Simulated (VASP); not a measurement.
# Ba2H3I (P-3m1) in VASP: notebook

The runs below take Ba2H3I through single point, with r2SCAN.

Everything below comes from runs of VASP 6.6.1. Logs are shortened: lines on timing, memory, paths and dates and some standing lists are left out, and cuts for length are marked.

### 1 Starting point

The structure is trigonal, space group P-3m1 (No. 164). The conventional cell has a = 4.446 Å, b = 4.446 Å, c = 8.454 Å, α = 90.00°, β = 90.00°, γ = 120.00°. Ba (site symmetry 3m) has 4 H at 2.59 to 2.78 Å as nearest neighbours. Around H (site symmetry 3m) lie 4 Ba at 2.59 to 2.78 Å and 3 H at 2.84 Å. H (site symmetry -3m) is surrounded by 6 H at 2.84 Å and 6 Ba at 3.00 Å. Around I (site symmetry -3m) lie 6 Ba at 3.70 Å and 8 H at 3.96 to 4.23 Å.

The cell comes from a database or a generator and needn't be the stable form of this composition.

### 2 Single point, r2SCAN

POSCAR

```
Ba2H3I
1.0
    4.4456749400      0.0000000000      0.0000000000
   -2.2228379600      3.8500672000      0.0000000000
    0.0000000000      0.0000000000      8.4543461058
Ba H I
2 3 1
Direct
    0.6666666667      0.3333333333      0.6847190000
    0.3333333333      0.6666666667      0.3152810000
    0.6666666667      0.3333333333      0.3561010000
    0.3333333333      0.6666666667      0.6438990000
    0.0000000000      0.0000000000      0.5000000000
    0.0000000000      0.0000000000      0.0000000000
```

INCAR.step1

```
SYSTEM = Ba2H3I
  PREC = Accurate
  ENCUT = 520
  ISMEAR = -1
  SIGMA = 0.02
  LREAL = .False.
  LASPH = .True.
  NELM = 60
  NBANDS = 24
  GGA = PE
  ALGO = Normal
  EDIFF = 1E-4
  LWAVE = .True.
  LCHARG = .False.
```

INCAR.step2

```
SYSTEM = Ba2H3I
  PREC = Accurate
  ENCUT = 520
  EDIFF = 1E-6
  ISMEAR = -1
  SIGMA = 0.02
  LREAL = .False.
  LASPH = .True.
  NELM = 60
  ALGO = Normal
  ISIF = 2
  LWAVE = .False.
  LCHARG = .False.
  METAGGA = R2SCAN
  LMIXTAU = .True.
  NBANDS = 24
  ISTART = 1
```

KPOINTS

```
Automatic mesh
0
Gamma
  6 6 4
  0 0 0
```

Potentials or basis: VASP PAW PBE potentials, release 64 (Ba_sv, H, I).

On the command line:

```console
cat potpaw_PBE.64/Ba_sv/POTCAR potpaw_PBE.64/H/POTCAR potpaw_PBE.64/I/POTCAR > POTCAR
cp INCAR.step1 INCAR
mpirun -np 1 vasp_std > vasp.out
cp INCAR.step2 INCAR
mpirun -np 1 vasp_std > vasp.out
```

OUTCAR:

```text
SYSTEM = Ba2H3I
   PREC = Accurate
   ENCUT = 520
   EDIFF = 1E-6
   ISMEAR = -1
   LREAL = .False.
   LASPH = .True.
   NELM = 60
   ISIF = 2
   METAGGA = R2SCAN
   ISTART = 1

 ion  position               nearest neighbor table
   1  0.667  0.333  0.685-   4 2.59   4 2.59   4 2.59   3 2.78   6 3.70   6 3.70   6 3.70   2 4.04
                             2 4.04   2 4.04
   2  0.333  0.667  0.315-   3 2.59   3 2.59   3 2.59   4 2.78   6 3.70   6 3.70   6 3.70   1 4.04
                             1 4.04   1 4.04
   3  0.667  0.333  0.356-   2 2.59   2 2.59   2 2.59   1 2.78
   4  0.333  0.667  0.644-   1 2.59   1 2.59   1 2.59   2 2.78
   5  0.000  0.000  0.500-
   6  0.000  0.000  0.000-   1 3.70   2 3.70   1 3.70   2 3.70   1 3.70   2 3.70

  LATTYP: Found a hexagonal cell.
 ALAT       =     4.4456749400
 C/A-ratio  =     1.9017013659

  Lattice vectors:

 A1 = (   4.4456749400,   0.0000000000,   0.0000000000)
 A2 = (  -2.2228379600,   3.8500672000,   0.0000000000)
 A3 = (   0.0000000000,   0.0000000000,   8.4543461058)

Analysis of symmetry for initial positions (statically):
=====================================================================
 Subroutine PRICEL returns:
 Original cell was already a primitive cell.

 Routine SETGRP: Setting up the symmetry group for a
 hexagonal supercell.

 Subroutine GETGRP returns: Found 12 space group operations
 (whereof 12 operations were pure point group operations)
 out of a pool of 24 trial point group operations.

The static configuration has the point symmetry D_3d.

Analysis of symmetry for dynamics (positions and initial velocities):
=====================================================================
 Subroutine PRICEL returns:
 Original cell was already a primitive cell.

 Routine SETGRP: Setting up the symmetry group for a
 hexagonal supercell.

 Subroutine GETGRP returns: Found 12 space group operations
 (whereof 12 operations were pure point group operations)
 out of a pool of 24 trial point group operations.

The dynamic configuration has the point symmetry D_3d.

 Subroutine INISYM returns: Found 12 space group operations
 (whereof 12 operations are pure point group operations),
 and found     1 'primitive' translations

----------------------------------------------------------------------------------------

                                     Primitive cell

  volume of cell :     144.7058

  direct lattice vectors                    reciprocal lattice vectors
     4.445674940  0.000000000  0.000000000     0.224937723  0.129867892  0.000000000
    -2.222837960  3.850067200  0.000000000     0.000000000  0.259735726  0.000000000
     0.000000000  0.000000000  8.454346106     0.000000000  0.000000000  0.118282359

  length of vectors
     4.445674940  4.445674981  8.454346106     0.259735729  0.259735726  0.118282359

  position of ions in fractional coordinates (direct lattice)
     0.666666667  0.333333333  0.684719000
     0.333333333  0.666666667  0.315281000
     0.666666667  0.333333333  0.356101000
     0.333333333  0.666666667  0.643899000
     0.000000000  0.000000000  0.500000000
     0.000000000  0.000000000  0.000000000

  ion indices of the primitive-cell ions
   primitive index   ion index
                 1           1
                 2           2
                 3           3
                 4           4
                 5           5
                 6           6

----------------------------------------------------------------------------------------

 KPOINTS: Automatic mesh

Automatic generation of k-mesh.
 Grid dimensions read from file:
 generate k-points for:    6    6    4

 Generating k-lattice:

  Cartesian coordinates                     Fractional coordinates (reciprocal lattice)
     0.037489621  0.021644649  0.000000000     0.166666667  0.000000000  0.000000000
     0.000000000  0.043289288  0.000000000     0.000000000  0.166666667  0.000000000
     0.000000000  0.000000000  0.029570590     0.000000000  0.000000000  0.250000000

  Length of vectors
     0.043289288  0.043289288  0.029570590

  Shift w.r.t. Gamma in fractional coordinates (k-lattice)
     0.000000000  0.000000000  0.000000000

 Subroutine IBZKPT returns following result:
 ===========================================

 Found     24 irreducible k-points:

 Following reciprocal coordinates:
            Coordinates               Weight
  0.000000  0.000000  0.000000      1.000000
  0.166667 -0.000000  0.000000      6.000000
  0.333333  0.000000  0.000000      6.000000
  0.500000 -0.000000  0.000000      3.000000
  0.166667  0.166667  0.000000      6.000000
  0.333333  0.166667  0.000000     12.000000
[... 16 lines left out ...]
  0.333333  0.166667  0.500000     12.000000
  0.333333  0.333333  0.500000      2.000000
   k-points           NKPTS =     24   k-points in BZ     NKDIM =     24   number of bands    NBANDS=     24
   number of dos      NEDOS =    301   number of ions     NIONS =      6
   total plane-waves  NPLWV =  82944
   dimension x,y,z NGX =    36 NGY =   36 NGZ =   64
   dimension x,y,z NGXF=    72 NGYF=   72 NGZF=  128
   ions per type =               2   3   1
   NGX,Y,Z   is equivalent  to a cutoff of  13.46, 13.46, 12.58 a.u.
   NGXF,Y,Z  is equivalent  to a cutoff of  26.92, 26.92, 25.17 a.u.
 SYSTEM =  Ba2H3I
   PREC   = accura    normal or accurate (medium, high low for compatibility)
   ISTART =      1    job   : 0-new  1-cont  2-samecut
   ICHARG =      0    charge: 1-file 2-atom 10-const
   ISPIN  =      1    spin polarized calculation?
   LNONCOLLINEAR =      F non collinear calculations
   LSORBIT =      F    spin-orbit coupling
   LASPH  =      T    aspherical Exc in radial PAW
   ENCUT  =  520.0 eV  38.22 Ry    6.18 a.u.   8.27  8.27 15.72*2*pi/ulx,y,z
   NELM   =     60;   NELMIN=  2; NELMDL=  0     # of ELM steps
   EDIFF  = 0.1E-05   stopping-criterion for ELM
   LREAL  =      F    real-space projection
   EDIFFG = 0.1E-04   stopping-criterion for IOM
   NSW    =      0    number of steps for IOM
   IBRION =     -1    ionic relax: 0-MD 1-quasi-New 2-CG
   NFREE  =      0    steps in history (QN), initial steepest desc. (CG)
   ISIF   =      2    stress and relaxation
   ISYM   =      2    0-nonsym 1-usesym 2-fastsym
   POTIM  = 0.5000    time-step for ionic-motion
   TEBEG  =    0.0;   TEEND  =   0.0 temperature during run
   PSTRESS=    0.0 pullay stress
   NELECT =      30.0000    total number of electrons
   NUPDOWN=      -1.0000    fix difference up-down
   EMIN   =  10.00;   EMAX   =-10.00  energy-range for DOS
   EFERMI =   0.00;   METHOD = LEGACY
   ISMEAR =    -1;   SIGMA  =   0.02  broadening in eV -4-tet -1-fermi 0-gaus
   EFERMI_NEDOS =   21; number of points for ismear=-14 and -15
   IALGO  =     38    algorithm
   IMIX   =      4    mixing-type and parameters
     AMIX     =   0.40;   BMIX     =  1.00
     AMIX_MAG =   1.60;   BMIX_MAG =  1.00
  volume/ion in A,a.u.               =      24.12       162.75
  Fermi-wavevector in a.u.,A,eV,Ry     =   0.968917  1.830988 12.773151  0.938800
  Thomas-Fermi vector in A             =   2.098926
   LORBIT       =      0    0 simple, 1 ext, 2 COOP (PROOUT), +10 PAW based schemes
   METAGGA = R2SCAN    functional components
   LHFCALC =     F    Hartree Fock is set to
   AEXX    =    0.0000 exact exchange contribution
   IVDW    =     0    specifies the selected vdW correction
   LEPSILON=     F    determine dielectric tensor
   LRPA    =     F    only Hartree local field effects (RPA)
 non-spin polarized calculation
  energy-cutoff  :      520.00
  volume of cell :      144.71
 maximum number of plane-waves:      3918
 NGX is ok and might be reduce to    36
   NGX = 17   NGY = 17   NGZ = 31

 number of electron      30.0000000 magnetization

 Free energy of the ion-electron system (eV)
  ---------------------------------------------------
  ext. energy  EPLUGINS =         0.00000000
  ---------------------------------------------------
  free energy    TOTEN  =       -93.93622318 eV

  energy without entropy =      -93.93622318  energy(sigma->0) =      -93.93622318

 E-fermi :   2.4719     XC(G=0):  -8.7351

 val. band max:        2.0083676106   @ k =   0.0000   0.0000   0.5000
 cond. band min:       4.6532576287   @ k =   0.5000  -0.0000   0.5000
 fundamental gap:      2.6448900182
 Fermi energy:         2.4719335525

 k-point     1 :       0.0000    0.0000    0.0000
  band No.  band energies     occupation
      1     -26.1794      2.00000
      2     -26.1061      2.00000
      3     -11.8983      2.00000
      4     -10.8155      2.00000
      5     -10.7626      2.00000
      6     -10.7626      2.00000
[... 16 lines left out ...]
     23       6.8162      0.00000
     24       8.0249      0.00000

 k-point     2 :       0.1667   -0.0000    0.0000
  band No.  band energies     occupation
      1     -26.1663      2.00000
      2     -26.1017      2.00000
      3     -11.7983      2.00000
      4     -11.0214      2.00000
      5     -10.9409      2.00000
      6     -10.7976      2.00000
[... 16 lines left out ...]
     23       7.0270      0.00000
     24       7.9433      0.00000

 k-point     3 :       0.3333    0.0000    0.0000
  band No.  band energies     occupation
      1     -26.1376      2.00000
      2     -26.0955      2.00000
      3     -11.5926      2.00000
      4     -11.2890      2.00000
      5     -11.1392      2.00000
      6     -10.8615      2.00000
[... 16 lines left out ...]
     23       7.8621      0.00000
     24       7.9935      0.00000
[... 514 lines left out ...]
 k-point    23 :       0.3333    0.1667    0.5000
  band No.  band energies     occupation
      1     -26.1196      2.00000
      2     -26.0960      2.00000
      3     -11.5730      2.00000
      4     -11.3006      2.00000
      5     -11.0445      2.00000
      6     -10.9804      2.00000
[... 16 lines left out ...]
     23       8.3815      0.00000
     24       8.6402      0.00000

 k-point    24 :       0.3333    0.3333    0.5000
  band No.  band energies     occupation
      1     -26.1034      2.00000
      2     -26.1034      2.00000
      3     -11.4259      2.00000
      4     -11.2465      2.00000
      5     -11.2465      2.00000
      6     -11.1247      2.00000
[... 16 lines left out ...]
     23       7.6962      0.00000
     24       7.6962      0.00000

------------------------ aborting loop because EDIFF is reached ----------------------------------------

  FORCE on cell =-STRESS in cart. coord.  units (eV):
  Direction    XX          YY          ZZ          XY          YZ          ZX
  --------------------------------------------------------------------------------------
  -------------------------------------------------------------------------------------
  Total        0.8028115      0.8028114     -1.5504767     -0.0000001     -0.0000000     -0.0000000
  in kB        8.8886978      8.8886967    -17.1668177     -0.0000011     -0.0000000     -0.0000000
  external PRESSURE =       0.2035256 kB  Pullay stress =       0.0000000 kB

 VOLUME and BASIS-vectors are now :
 -----------------------------------------------------------------------------
  energy-cutoff  :      520.00
  volume of cell :      144.71
      direct lattice vectors                 reciprocal lattice vectors
     4.445674940  0.000000000  0.000000000     0.224937723  0.129867892  0.000000000
    -2.222837960  3.850067200  0.000000000     0.000000000  0.259735726  0.000000000
     0.000000000  0.000000000  8.454346106     0.000000000  0.000000000  0.118282359

 POSITION                                       TOTAL-FORCE (eV/Angst)
 -----------------------------------------------------------------------------------
      2.22284      1.28336      5.78885        -0.000000      0.000000     -0.075668
     -0.00000      2.56671      2.66549        -0.000000     -0.000000      0.075668
      2.22284      1.28336      3.01060        -0.000000      0.000000      0.061724
     -0.00000      2.56671      5.44375         0.000000      0.000000     -0.061724
      0.00000      0.00000      4.22717        -0.000000      0.000000      0.000000
      0.00000      0.00000      0.00000        -0.000000      0.000000      0.000000
 -----------------------------------------------------------------------------------
    total drift:                               -0.000000      0.000000      0.000000

  FREE ENERGIE OF THE ION-ELECTRON SYSTEM (eV)
  ---------------------------------------------------
  free  energy   TOTEN  =       -93.9362231814 eV

  energy  without entropy=      -93.9362231814  energy(sigma->0) =      -93.93622318
```

It took 2.5 min on 1 thread of Intel Xeon 6975P-C (Granite Rapids), shared host; peak memory 0.35 GiB.

What came out:

```yaml
Free_energy: -93.9362 eV
Pressure: 0.0 GPa
Largest_force: 0.076 eV/Å
Band_gap_on_the_k_mesh: 2.64 eV, indirect (least direct gap 3.11 eV)
```

Forces in eV/Å, atoms in the order of the input:
```
Ba   0.000  0.000 -0.076
Ba   0.000  0.000  0.076
H    0.000  0.000  0.062
H    0.000  0.000 -0.062
H    0.000  0.000  0.000
I    0.000  0.000  0.000
```

Stress tensor (GPa, compression positive):
```
 0.89  0.00  0.00
 0.00  0.89  0.00
 0.00  0.00 -1.72
```

Caveat: the PAW data sets were made with another functional, which shifts forces and pressure a little; spin-orbit coupling is left out, which moves the levels of the heavy elements.

### 3 Single point, r2SCAN

Edit POSCAR of step 2 so:

```diff
@@ -2,5 +2,5 @@
 1.0
-    4.4456749400      0.0000000000      0.0000000000
-   -2.2228379600      3.8500672000      0.0000000000
-    0.0000000000      0.0000000000      8.4543461058
+    4.4910389700      0.0000000000      0.0000000000
+   -2.2455199800      3.8893536000      0.0000000000
+    0.0000000000      0.0000000000      8.2844138353
 Ba H I
```

INCAR.step1

```
SYSTEM = Ba2H3I
PREC = Accurate
ENCUT = 520
ISMEAR = -1
SIGMA = 0.02
LREAL = .FALSE.
LASPH = .TRUE.
NELM = 80
NBANDS = 24
GGA = PE
ALGO = Normal
EDIFF = 1E-4
LWAVE = .TRUE.
LCHARG = .FALSE.
```

INCAR.step2

```
SYSTEM = Ba2H3I
PREC = Accurate
ENCUT = 520
EDIFF = 1E-6
ISMEAR = -1
SIGMA = 0.02
LREAL = .FALSE.
LASPH = .TRUE.
NELM = 80
ALGO = Normal
ISIF = 2
LWAVE = .FALSE.
LCHARG = .FALSE.
METAGGA = R2SCAN
LMIXTAU = .TRUE.
NBANDS = 24
ISTART = 1
```

KPOINTS

```
regular mesh
0
G
  6 6 4
  0 0 0
```

Potentials or basis: VASP PAW PBE potentials, release 64 (Ba_sv, H, I).

On the command line:

```console
cat potpaw_PBE.64/Ba_sv/POTCAR potpaw_PBE.64/H/POTCAR potpaw_PBE.64/I/POTCAR > POTCAR
cp INCAR.step1 INCAR
mpirun -np 1 vasp_std > vasp.out
cp INCAR.step2 INCAR
mpirun -np 1 vasp_std > vasp.out
```

It took 2.7 min on 1 thread of Intel Xeon 6975P-C (Granite Rapids), shared host; peak memory 0.35 GiB.

Results (log left out):

```
Free energy            : -93.9719 eV
Pressure               : 0.0 GPa
Largest force          : 0.050 eV/Å
Band gap on the k mesh : 2.64 eV, indirect (least direct gap 3.05 eV)
```

Forces in eV/Å, atoms in the order of the input:
```
Ba   0.000  0.000 -0.050
Ba   0.000  0.000  0.050
H    0.000  0.000  0.036
H    0.000  0.000 -0.036
H    0.000  0.000  0.000
I    0.000  0.000  0.000
```

Stress tensor (GPa, compression positive):
```
 0.39  0.00  0.00
 0.00  0.39  0.00
 0.00  0.00 -0.88
```

Levels at points of the mesh, in eV from the valence-band top:
| k point | band 13 | band 14 | band 15 | band 16 | band 17 | band 18 |
| --- | --- | --- | --- | --- | --- | --- |
| (0.00, 0.00, 0.00) | -2.28 | -2.28 | -0.03 | 3.13 | 3.24 | 3.24 |
| (0.50, 0.00, 0.00) | -2.27 | -1.93 | -1.81 | 3.23 | 3.59 | 3.98 |
| (0.00, 0.00, 0.50) | -2.29 | -2.29 | 0.00 | 3.05 | 3.05 | 3.40 |
| (0.50, 0.00, 0.50) | -2.16 | -2.10 | -1.91 | 2.64 | 3.44 | 3.59 |

Caveat: the PAW data sets were made with another functional, which shifts forces and pressure a little; spin-orbit coupling is left out, which moves the levels of the heavy elements.

### 4 Single point, r2SCAN

Edit POSCAR of step 3 so:

```diff
@@ -2,5 +2,5 @@
 1.0
-    4.4910389700      0.0000000000      0.0000000000
-   -2.2455199800      3.8893536000      0.0000000000
-    0.0000000000      0.0000000000      8.2844138353
+    4.5364030000      0.0000000000      0.0000000000
+   -2.2682020000      3.9286400000      0.0000000000
+    0.0000000000      0.0000000000      8.1195540000
 Ba H I
```

INCAR.step1

```
ALGO = Normal ; EDIFF = 1E-4
ENCUT = 520 ; GGA = PE
ISMEAR = -1 ; LASPH = True
LCHARG = False ; LREAL = False
LWAVE = True ; NBANDS = 24
NELM = 80 ; PREC = Accurate
SIGMA = 0.02
```

INCAR.step2

```
ALGO = Normal ; EDIFF = 1E-6
ENCUT = 520 ; ISIF = 2
ISMEAR = -1 ; ISTART = 1
LASPH = True ; LCHARG = True
LELF = True ; LMIXTAU = True
LREAL = False ; LVHAR = True
LWAVE = False ; METAGGA = R2SCAN
NBANDS = 24 ; NELM = 80
PREC = Accurate ; SIGMA = 0.02
```

KPOINTS

```
k-points
0
Gamma
  6 6 4
```

On the command line:

```console
cat potpaw_PBE.64/Ba_sv/POTCAR potpaw_PBE.64/H/POTCAR potpaw_PBE.64/I/POTCAR > POTCAR
cp INCAR.step1 INCAR
mpirun -np 1 vasp_std > vasp.out
cp INCAR.step2 INCAR
mpirun -np 1 vasp_std > vasp.out
```

It took 2.6 min on 1 thread of Intel Xeon 6975P-C (Granite Rapids), shared host; peak memory 0.34 GiB.

The run converged. Its results:

| Item | Value |
| --- | --- |
| Free energy | -93.9828 eV |
| Pressure | -0.1 GPa |
| Largest force | 0.005 eV/Å |
| Band gap on the k mesh | 2.65 eV, indirect (least direct gap 3.00 eV) |

Forces in eV/Å, atoms in the order of the input:
```
Ba   0.000  0.000 -0.005
Ba   0.000  0.000  0.005
H    0.000  0.000 -0.002
H    0.000  0.000  0.002
H    0.000  0.000  0.000
I    0.000  0.000  0.000
```

Stress tensor (GPa, compression positive):
```
-0.08  0.00  0.00
 0.00 -0.08  0.00
 0.00  0.00  0.00
```

Levels at points of the mesh, in eV from the valence-band top:
```
           k point  band 11  band 12  band 13  band 14  band 15  band 16  band 17  band 18  band 19  band 20
(0.00, 0.00, 0.00)    -3.56    -2.39    -2.39    -2.23    -0.04     3.15     3.19     3.19     3.28     3.28
(0.50, 0.00, 0.00)    -3.38    -2.76    -2.25    -1.90    -1.76     3.29     3.74     3.95     4.32     5.18
(0.00, 0.00, 0.50)    -2.74    -2.40    -2.40    -2.30     0.00     3.00     3.00     3.31     3.82     3.82
(0.50, 0.00, 0.50)    -3.34    -2.73    -2.12    -2.06    -1.88     2.65     3.40     3.64     5.10     5.13
```

Caveat: the PAW data sets were made with another functional, which shifts forces and pressure a little; spin-orbit coupling is left out, which moves the levels of the heavy elements. A k mesh can miss the band edges.

(Part 1 of 2 ends here.)
